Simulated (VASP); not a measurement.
# A point defect in a supercell of SrTeO3 (P2_1/c)

Wanted: what a point defect costs in SrTeO3 (P2_1/c) and how the lattice relaxes round it. The start is a computed cell from the Materials Project.

Main program and level: VASP 6.6.1; r2SCAN; plane waves and PAW (Sr_sv, Te, O), in the first sound run; inputs show where later runs differ.

### Step 1. The host crystal

It takes space group P2_1/c (No. 14, monoclinic). Conventional cell: a = 6.792 Å, b = 7.240 Å, c = 8.679 Å, α = 90.00°, β = 126.50°, γ = 90.00°. Nearest to Sr lie 7 O at 2.53 to 2.79 Å. Nearest to Te lie 3 O at 1.86 to 1.88 Å. O has 1 Te at 1.88 Å and 3 Sr at 2.57 to 2.79 Å nearest. Nearest to O lie 1 Te at 1.87 Å and 2 Sr at 2.58 to 2.69 Å. O has 1 Te at 1.86 Å and 2 Sr at 2.53 to 2.58 Å nearest. Farther neighbours and most contacts between anions are not listed.

### Step 2. Relaxing the host crystal

First cell and atoms are relaxed at a raised cutoff, so that later runs start from this functional's own cell.

INCAR

```
SYSTEM = SrTeO3
PREC = Normal
ENCUT = 520
EDIFF = 1E-05
NELM = 120
ISMEAR = 0
SIGMA = 0.05
LREAL = Auto
ALGO = Normal
METAGGA = R2SCAN
LASPH = .TRUE.
NBANDS = 88
LORBIT = 11
LWAVE = .FALSE.
LCHARG = .FALSE.
KPAR = 2
NCORE = 2
IBRION = 2
NSW = 40
ISIF = 3
EDIFFG = -0.03
POTIM = 0.4
```

POSCAR

```
SrTeO3
1.0
    6.7918065000      0.0000000000      0.0000000000
    0.0000000000      7.2396522000      0.0000000000
   -5.1630274000      0.0000000000      6.9767565000
Sr Te O
4 4 12
Direct
    0.8611382700      0.6289643900      0.1304814000
    0.1388617300      0.1289643900      0.3695186000
    0.1388617300      0.3710356100      0.8695186000
    0.8611382700      0.8710356100      0.6304814000
    0.3733117200      0.8300613100      0.1035502100
    0.6266882800      0.3300613100      0.3964497900
    0.6266882800      0.1699386900      0.8964497900
    0.3733117200      0.6699386900      0.6035502100
    0.0877845500      0.8147703800      0.4788161400
    0.9122154500      0.3147703800      0.0211838600
    0.9122154500      0.1852296200      0.5211838600
    0.0877845500      0.6852296200      0.9788161400
    0.3946920600      0.9109981700      0.3176774700
    0.6053079400      0.4109981700      0.1823225300
    0.6053079400      0.0890018300      0.6823225300
    0.3946920600      0.5890018300      0.8176774700
    0.2250050400      0.0288115300      0.9353369500
    0.7749949600      0.5288115300      0.5646630500
    0.7749949600      0.9711884700      0.0646630500
    0.2250050400      0.4711884700      0.4353369500
```

KPOINTS

```
Automatic mesh
0
Gamma
3 2 3
0 0 0
```

PAW data sets: Sr_sv, Te and O (PBE family, release 64).

Launch:

```bash
mpirun -np 4 vasp_std
```

Log:

```text
[banner, memory and clock lines left out]
running    4 mpi-ranks, on    1 nodes
 distrk:  each k-point on    2 cores,    2 groups
 distr:  one band on    2 cores,    1 groups

 POSCAR found type information on POSCAR SrTeO
 POSCAR found :  3 types and      20 ions
|                                                                             |
|               ----> ADVICE to this user running VASP <----                  |
|                                                                             |
|     You enforced a specific xc type in the INCAR file but a different       |
|     [... a line on the potential file left out ...]
|     I HOPE YOU KNOW WHAT YOU ARE DOING!                                     |
|                                                                             |

 LDA part: xc-table for (None), standard interpolation
 POSCAR, INCAR and KPOINTS ok, starting setup
 FFT: planning ... GRIDC
 FFT: planning ... GRID_SOFT
 FFT: planning ... GRID
 WAVECAR not read
 entering main loop
       N       E                     dE             d eps       ncg     rms          rms(c)
DAV:   1     0.782710260987E+03    0.78271E+03   -0.70061E+04  1760   0.147E+03
DAV:   2    -0.249699845462E+03   -0.10324E+04   -0.99747E+03  2136   0.340E+02
DAV:   3    -0.341404582151E+03   -0.91705E+02   -0.90953E+02  2248   0.981E+01
DAV:   4    -0.345191842413E+03   -0.37873E+01   -0.37732E+01  2920   0.172E+01
DAV:   5    -0.345396713573E+03   -0.20487E+00   -0.20481E+00  2544   0.266E+00    0.552E+01
DAV:   6    -0.274511125609E+03    0.70886E+02   -0.77932E+01  2264   0.286E+01    0.389E+01
DAV:   7    -0.276310073721E+03   -0.17989E+01   -0.98197E+00  2128   0.867E+00    0.142E+01
DAV:   8    -0.276411880865E+03   -0.10181E+00   -0.90017E-01  2240   0.359E+00    0.606E+00
DAV:   9    -0.276453009291E+03   -0.41128E-01   -0.25492E-01  2072   0.193E+00    0.132E+00
DAV:  10    -0.276459892020E+03   -0.68827E-02   -0.26959E-02  2392   0.551E-01    0.723E-01
DAV:  11    -0.276463823443E+03   -0.39314E-02   -0.10451E-02  2056   0.422E-01    0.336E-01
DAV:  12    -0.276463886395E+03   -0.62952E-04   -0.14530E-03  2096   0.169E-01    0.125E-01
DAV:  13    -0.276463990863E+03   -0.10447E-03   -0.36826E-04  2000   0.699E-02    0.562E-02
DAV:  14    -0.276463981362E+03    0.95009E-05   -0.45656E-05  1904   0.316E-02
   1 F= -.27646398E+03 E0= -.27646398E+03  d E =-.276464E+03
 curvature:   0.00 expect dE= 0.000E+00 dE for cont linesearch  0.000E+00
 trial: gam= 0.00000 g(F)=  0.364E-03 g(S)=  0.166E-03 ort = 0.000E+00 (trialstep = 0.100E+01)
 search vector abs. value=  0.530E-03
 bond charge predicted
       N       E                     dE             d eps       ncg     rms          rms(c)
DAV:   1    -0.276464579041E+03   -0.58818E-03   -0.79987E-02  1920   0.109E+00    0.356E-01
DAV:   2    -0.276464217989E+03    0.36105E-03   -0.32479E-03  2136   0.211E-01    0.675E-02
DAV:   3    -0.276464164667E+03    0.53322E-04   -0.17452E-04  2048   0.485E-02    0.420E-02
DAV:   4    -0.276464146512E+03    0.18155E-04   -0.38690E-05  1800   0.233E-02    0.226E-02
DAV:   5    -0.276464142764E+03    0.37474E-05   -0.13876E-05  1144   0.130E-02
   2 F= -.27646414E+03 E0= -.27646414E+03  d E =-.161402E-03
[...]
3 F= -.27646417E+03 E0= -.27646417E+03  d E =-.189739E-03
[...]
4 F= -.27646442E+03 E0= -.27646442E+03  d E =-.248850E-03
[...]
5 F= -.27646483E+03 E0= -.27646483E+03  d E =-.655470E-03
[...]
6 F= -.27646441E+03 E0= -.27646441E+03  d E =-.243600E-03
[...]
7 F= -.27646488E+03 E0= -.27646488E+03  d E =-.706485E-03
[...]
8 F= -.27646489E+03 E0= -.27646489E+03  d E =-.721160E-03
 curvature:  -1.92 expect dE=-0.156E-02 dE for cont linesearch -0.918E-05
 trial: gam= 1.45903 g(F)=  0.789E-03 g(S)=  0.204E-04 ort = 0.634E-04 (trialstep = 0.323E+00)
 search vector abs. value=  0.279E-02
 bond charge predicted
       N       E                     dE             d eps       ncg     rms          rms(c)
DAV:   1    -0.276465021201E+03   -0.12554E-03   -0.42102E-02  1760   0.752E-01    0.105E-01
DAV:   2    -0.276465093710E+03   -0.72509E-04   -0.11994E-03  2016   0.119E-01    0.288E-02
DAV:   3    -0.276465088157E+03    0.55532E-05   -0.13368E-05  1408   0.185E-02
   9 F= -.27646509E+03 E0= -.27646509E+03  d E =-.195895E-03
 trial-energy change:   -0.000196  1 .order   -0.000190   -0.000291   -0.000089
 step:   0.4641(harm=  0.4641)  dis= 0.00117  next Energy=  -276.465102 (dE=-0.209E-03)
 reached required accuracy - stopping structural energy minimisation
```

Wall time 4.6 min (4 MPI ranks of Intel Xeon 6975P-C (Granite Rapids), shared host); peak memory 1.1 GiB.

Lines that name or quote the potential files are left out of all logs, and their timing lines are given in words.

From OUTCAR (step 2):

```text
ion  position               nearest neighbor table
   1  0.861  0.629  0.130-  19 2.53  10 2.57  20 2.58  14 2.58  12 2.58  16 2.69   9 2.79   8 3.47
                             5 3.50   7 3.72   8 3.74   5 3.90   2 4.04   2 4.04   6 4.11   3 4.15
   2  0.139  0.129  0.370-  20 2.53   9 2.57  19 2.58  13 2.58  11 2.58  15 2.69  10 2.79   7 3.47
                             6 3.50   8 3.72   7 3.74   6 3.90   1 4.04   1 4.04   5 4.11   4 4.15
   3  0.139  0.371  0.870-  17 2.53  12 2.57  18 2.58  16 2.58  10 2.58  14 2.69  11 2.79   6 3.47
                             7 3.50   5 3.72   6 3.74   7 3.90   4 4.04   4 4.04   8 4.11   1 4.15
   4  0.861  0.871  0.630-  18 2.53  11 2.57  17 2.58  15 2.58   9 2.58  13 2.69  12 2.79   5 3.47
                             8 3.50   6 3.72   5 3.74   8 3.90   3 4.04   3 4.04   7 4.11   2 4.15
   5  0.373  0.830  0.104-  17 1.86  13 1.87  12 1.88   4 3.47   1 3.50   3 3.72   4 3.74   1 3.90
                             2 4.11   3 4.26
   6  0.627  0.330  0.396-  18 1.86  14 1.87  11 1.88   3 3.47   2 3.50   4 3.72   3 3.74   2 3.90
                             1 4.11   4 4.26
   7  0.627  0.170  0.896-  19 1.86  15 1.87  10 1.88   2 3.47   3 3.50   1 3.72   2 3.74   3 3.90
                             4 4.11   1 4.26
   8  0.373  0.670  0.604-  20 1.86  16 1.87   9 1.88   1 3.47   4 3.50   2 3.72   1 3.74   4 3.90
                             3 4.11   2 4.26
   9  0.088  0.815  0.479-   8 1.88   2 2.57   4 2.58   1 2.79
  10  0.912  0.315  0.021-   7 1.88   1 2.57   3 2.58   2 2.79
  11  0.912  0.185  0.521-   6 1.88   4 2.57   2 2.58   3 2.79
  12  0.088  0.685  0.979-   5 1.88   3 2.57   1 2.58   4 2.79
  13  0.395  0.911  0.318-   5 1.87   2 2.58   4 2.69
  14  0.605  0.411  0.182-   6 1.87   1 2.58   3 2.69
  15  0.605  0.089  0.682-   7 1.87   4 2.58   2 2.69
  16  0.395  0.589  0.818-   8 1.87   3 2.58   1 2.69
  17  0.225  0.029  0.935-   5 1.86   3 2.53   4 2.58
  18  0.775  0.529  0.565-   6 1.86   4 2.53   3 2.58
  19  0.775  0.971  0.065-   7 1.86   1 2.53   2 2.58
  20  0.225  0.471  0.435-   8 1.86   2 2.53   1 2.58

  LATTYP: Found a simple monoclinic cell.
 ALAT       =     6.7918065000
 B/A-ratio  =     1.0659391135
 C/A-ratio  =     1.0548533573
 COS(beta)  =    -0.2273446791

 Subroutine GETGRP returns: Found  4 space group operations
 (whereof  2 operations were pure point group operations)

The static configuration has the point symmetry S_2 .
 The point group associated with its full space group is C_2h.

 Found     10 irreducible k-points:

   k-points           NKPTS =     10   k-points in BZ     NKDIM =     10   number of bands    NBANDS=     88

   dimension x,y,z NGX =    40 NGY =   40 NGZ =   48
   dimension x,y,z NGXF=    80 NGYF=   80 NGZF=   96

   ENCUT  =  520.0 eV  38.22 Ry    6.18 a.u.  12.63 13.46 16.14*2*pi/ulx,y,z

   NELECT =     136.0000    total number of electrons

 k-points in reciprocal lattice and weights: Automatic mesh
   0.00000000  0.00000000  0.00000000       0.056
   0.33333333  0.00000000  0.00000000       0.111
   0.00000000  0.50000000  0.00000000       0.056
   0.33333333  0.50000000  0.00000000       0.111
   0.00000000  0.00000000  0.33333333       0.111
   0.33333333  0.00000000  0.33333333       0.111
  -0.33333333  0.00000000  0.33333333       0.111
   0.00000000  0.50000000  0.33333333       0.111
   0.33333333  0.50000000  0.33333333       0.111
  -0.33333333  0.50000000  0.33333333       0.111

 average (electrostatic) potential at core
       1 -40.3373       2 -40.3373       3 -40.3373       4 -40.3373       5 -97.0219
       6 -97.0219       7 -97.0219       8 -97.0219       9 -74.7857      10 -74.7857
      11 -74.7857      12 -74.7857      13 -74.7967      14 -74.7967      15 -74.7967
      16 -74.7967      17 -74.7287      18 -74.7287      19 -74.7287      20 -74.7287

 E-fermi :   2.5162

 k-point     1 :       0.0000    0.0000    0.0000
  band No.  band energies     occupation
    ...
     64       1.3765      2.00000
     65       1.5420      2.00000
     66       1.9910      2.00000
     67       2.0028      2.00000
     68       2.0833      2.00000
     69       6.3670      0.00000
     70       6.8632      0.00000
     71       7.4383      0.00000
     72       7.4545      0.00000
     73       7.6859      0.00000
    ...

 k-point     2 :       0.3333    0.0000    0.0000
  band No.  band energies     occupation
    ...
     64       1.5079      2.00000
     65       1.8046      2.00000
     66       1.8180      2.00000
     67       2.0660      2.00000
     68       2.1619      2.00000
     69       6.7832      0.00000
     70       6.9182      0.00000
     71       7.0187      0.00000
     72       7.2496      0.00000
     73       7.5039      0.00000
    ...

 k-point     3 :       0.0000    0.5000    0.0000
  band No.  band energies     occupation
    ...
     64       1.3173      2.00000
     65       1.7397      2.00000
     66       1.7397      2.00000
     67       2.0520      2.00000
     68       2.0520      2.00000
     69       6.5267      0.00000
     70       6.5267      0.00000
     71       6.9918      0.00000
     72       6.9918      0.00000
     73       7.7858      0.00000
    ...

  Total        0.0257218     -0.0661237      0.0482497      0.0000000      0.0000000     -0.0619702
  in kB        0.1200071     -0.3085060      0.2251131      0.0000000      0.0000000     -0.2891276
  external PRESSURE =       0.0122047 kB  Pullay stress =       0.0000000 kB

  energy-cutoff  :      520.00
  volume of cell :      343.40
      direct lattice vectors                 reciprocal lattice vectors
     6.793501398  0.000000000 -0.003683900     0.147258633  0.000000000  0.109049870
     0.000000000  7.246004422  0.000000000     0.000000000  0.138007092  0.000000000
    -5.168098471  0.000000000  6.978890603     0.000077732  0.000000000  0.143346813

 POSITION                                       TOTAL-FORCE (eV/Angst)
 -----------------------------------------------------------------------------------
      5.17440      4.55833      0.90923         0.001947     -0.008952      0.000261
     -0.96495      0.93532      2.57653        -0.001947     -0.008952     -0.000261
     -3.54900      2.68768      6.06597        -0.001947      0.008952     -0.000261
      2.59035      6.31068      4.39868         0.001947      0.008952      0.000261
      1.99890      6.01835      0.72508        -0.005380     -0.025539      0.013093
      2.21056      2.39534      2.76068         0.005380     -0.025539     -0.013093
     -0.37349      1.22766      6.25012         0.005380      0.025539     -0.013093
     -0.58515      4.85066      4.21453        -0.005380      0.025539      0.013093
     -1.87702      5.90483      3.34488        -0.003935     -0.001597      0.000066
      6.08647      2.28183      0.14088         0.003935     -0.001597     -0.000066
      3.50242      1.34117      3.63033         0.003935      0.001597     -0.000066
     -4.46107      4.96417      6.83433        -0.003935      0.001597      0.000066
      1.03623      6.60070      2.22017        -0.004433      0.000847     -0.009481
      3.17322      2.97770      1.26559         0.004433      0.000847      0.009481
      0.58917      0.64531      4.75504         0.004433     -0.000847      0.009481
     -1.54782      4.26831      5.70961        -0.004433     -0.000847     -0.009481
     -3.30895      0.21048      6.53038        -0.015754      0.007323     -0.008694
      2.35031      3.83348      3.93427         0.015754      0.007323      0.008694
      4.93436      7.03553      0.44483         0.015754     -0.007323      0.008694
     -0.72490      3.41253      3.04093        -0.015754     -0.007323     -0.008694
 -----------------------------------------------------------------------------------
    total drift:                               -0.000000      0.000000      0.000000

  FREE ENERGIE OF THE ION-ELECTRON SYSTEM (eV)
  ---------------------------------------------------
  free  energy   TOTEN  =      -276.4650881566 eV

  energy  without entropy=     -276.4650881566  energy(sigma->0) =     -276.46508816

 reached required accuracy - stopping structural energy minimisation

 total charge
# of ion       s       p       d       tot
------------------------------------------
    1        2.000   5.883   0.171   8.054
    2        2.000   5.883   0.171   8.054
    3        2.000   5.883   0.171   8.054
    4        2.000   5.883   0.171   8.054
    5        1.381   1.685   0.296   3.362
    6        1.381   1.685   0.296   3.362
    7        1.381   1.685   0.296   3.362
    8        1.381   1.685   0.296   3.362
    9        1.578   3.478   0.000   5.056
   10        1.578   3.478   0.000   5.056
   11        1.578   3.478   0.000   5.056
   12        1.578   3.478   0.000   5.056
   13        1.582   3.460   0.000   5.042
   14        1.582   3.460   0.000   5.042
   15        1.582   3.460   0.000   5.042
   16        1.582   3.460   0.000   5.042
   17        1.580   3.477   0.000   5.057
   18        1.580   3.477   0.000   5.057
   19        1.580   3.477   0.000   5.057
   20        1.580   3.477   0.000   5.057
--------------------------------------------------
tot         32.486  71.930   1.866 106.282

[... 3 further parts left out ...]
```

The gap is read on the k-mesh alone, so it is an upper bound where the band edges lie off the mesh. The PAW data sets were made with PBE, which is usual practice but a small mismatch for other functionals. The run keeps the 4 symmetry operations of its start, so it cannot find a distortion of lower symmetry.

Step by step:

| step | energy less that of the first step (eV) | largest force (eV/Å) | pressure (GPa) | volume (Å³) |
| --- | --- | --- | --- | --- |
| 1 | 0.0000 | 0.0368 | 0.07 | 343.05 |
| 2 | -0.0002 | 0.0593 | -0.08 | 343.36 |
| 3 | -0.0002 | 0.0389 | -0.05 | 343.27 |
| 4 | -0.0004 | 0.0385 | -0.03 | 343.30 |
| 5 | -0.0008 | 0.0385 | -0.01 | 343.37 |
| 6 | -0.0004 | 0.0991 | 0.02 | 343.52 |
| 7 | -0.0009 | 0.0654 | -0.01 | 343.43 |
| 8 | -0.0009 | 0.0536 | -0.02 | 343.40 |
| 9 | -0.0011 | 0.0292 | 0.00 | 343.40 |

```
     cell as run  before   after  change
           a (Å)   6.792   6.794  +0.0 %
           b (Å)   7.240   7.246  +0.1 %
           c (Å)   8.679   8.684  +0.1 %
           β (°)  126.50  126.55  +0.0 %
volume (Å³/atom)   17.15   17.17  +0.1 %
```

Final coordinates:

```xyz
20
Lattice="6.7935 0.0000 -0.0037 0.0000 7.2460 0.0000 -5.1681 0.0000 6.9789" Properties=species:S:1:pos:R:3 pbc="T T T"
Sr    5.1744    4.5583    0.9092
Sr   -0.9649    0.9353    2.5765
Sr   -3.5490    2.6877    6.0660
Sr    2.5903    6.3107    4.3987
Te    1.9989    6.0183    0.7251
Te    2.2106    2.3953    2.7607
Te   -0.3735    1.2277    6.2501
Te   -0.5852    4.8507    4.2145
O    -1.8770    5.9048    3.3449
O     6.0865    2.2818    0.1409
O     3.5024    1.3412    3.6303
O    -4.4611    4.9642    6.8343
O     1.0362    6.6007    2.2202
O     3.1732    2.9777    1.2656
O     0.5892    0.6453    4.7550
O    -1.5478    4.2683    5.7096
O    -3.3090    0.2105    6.5304
O     2.3503    3.8335    3.9343
O     4.9344    7.0355    0.4448
O    -0.7249    3.4125    3.0409
```

A gap read on the k-mesh alone can miss the band edges.

Numbers from this step:

* electronic cycles: 46
* electrons: 136
* free energy (TOTEN): -276.4651 eV
* Fermi energy: 2.516 eV
* labelled metallic, from the levels on this mesh: no
* gap on the k-mesh: 4.148 eV
* least direct gap on the k-mesh: 4.284 eV

The run ended after 9 ionic steps, 0.001 eV below its first step, once forces and stress met EDIFFG = -0.03.

(Part 1 of 5 ends here.)

[Lines on the potential files, build, host, timing and source positions are cut from VASP's logs without a mark.]

[Logs are printed without paths, hosts, clocks, repeated set-up lines and the standing remarks that a program may print on its own settings, such as how far it seeks lower states.]

[Hosts, paths, dates, database ids (printed as entryN), source tags and the programs' standing remarks are cut or masked in the printed files.]

[In band tables of VASP the shares of atoms and orbitals are scaled to a sum of 1 inside the atoms' spheres.]

[Runs that stopped without an error message from VASP are left out.]
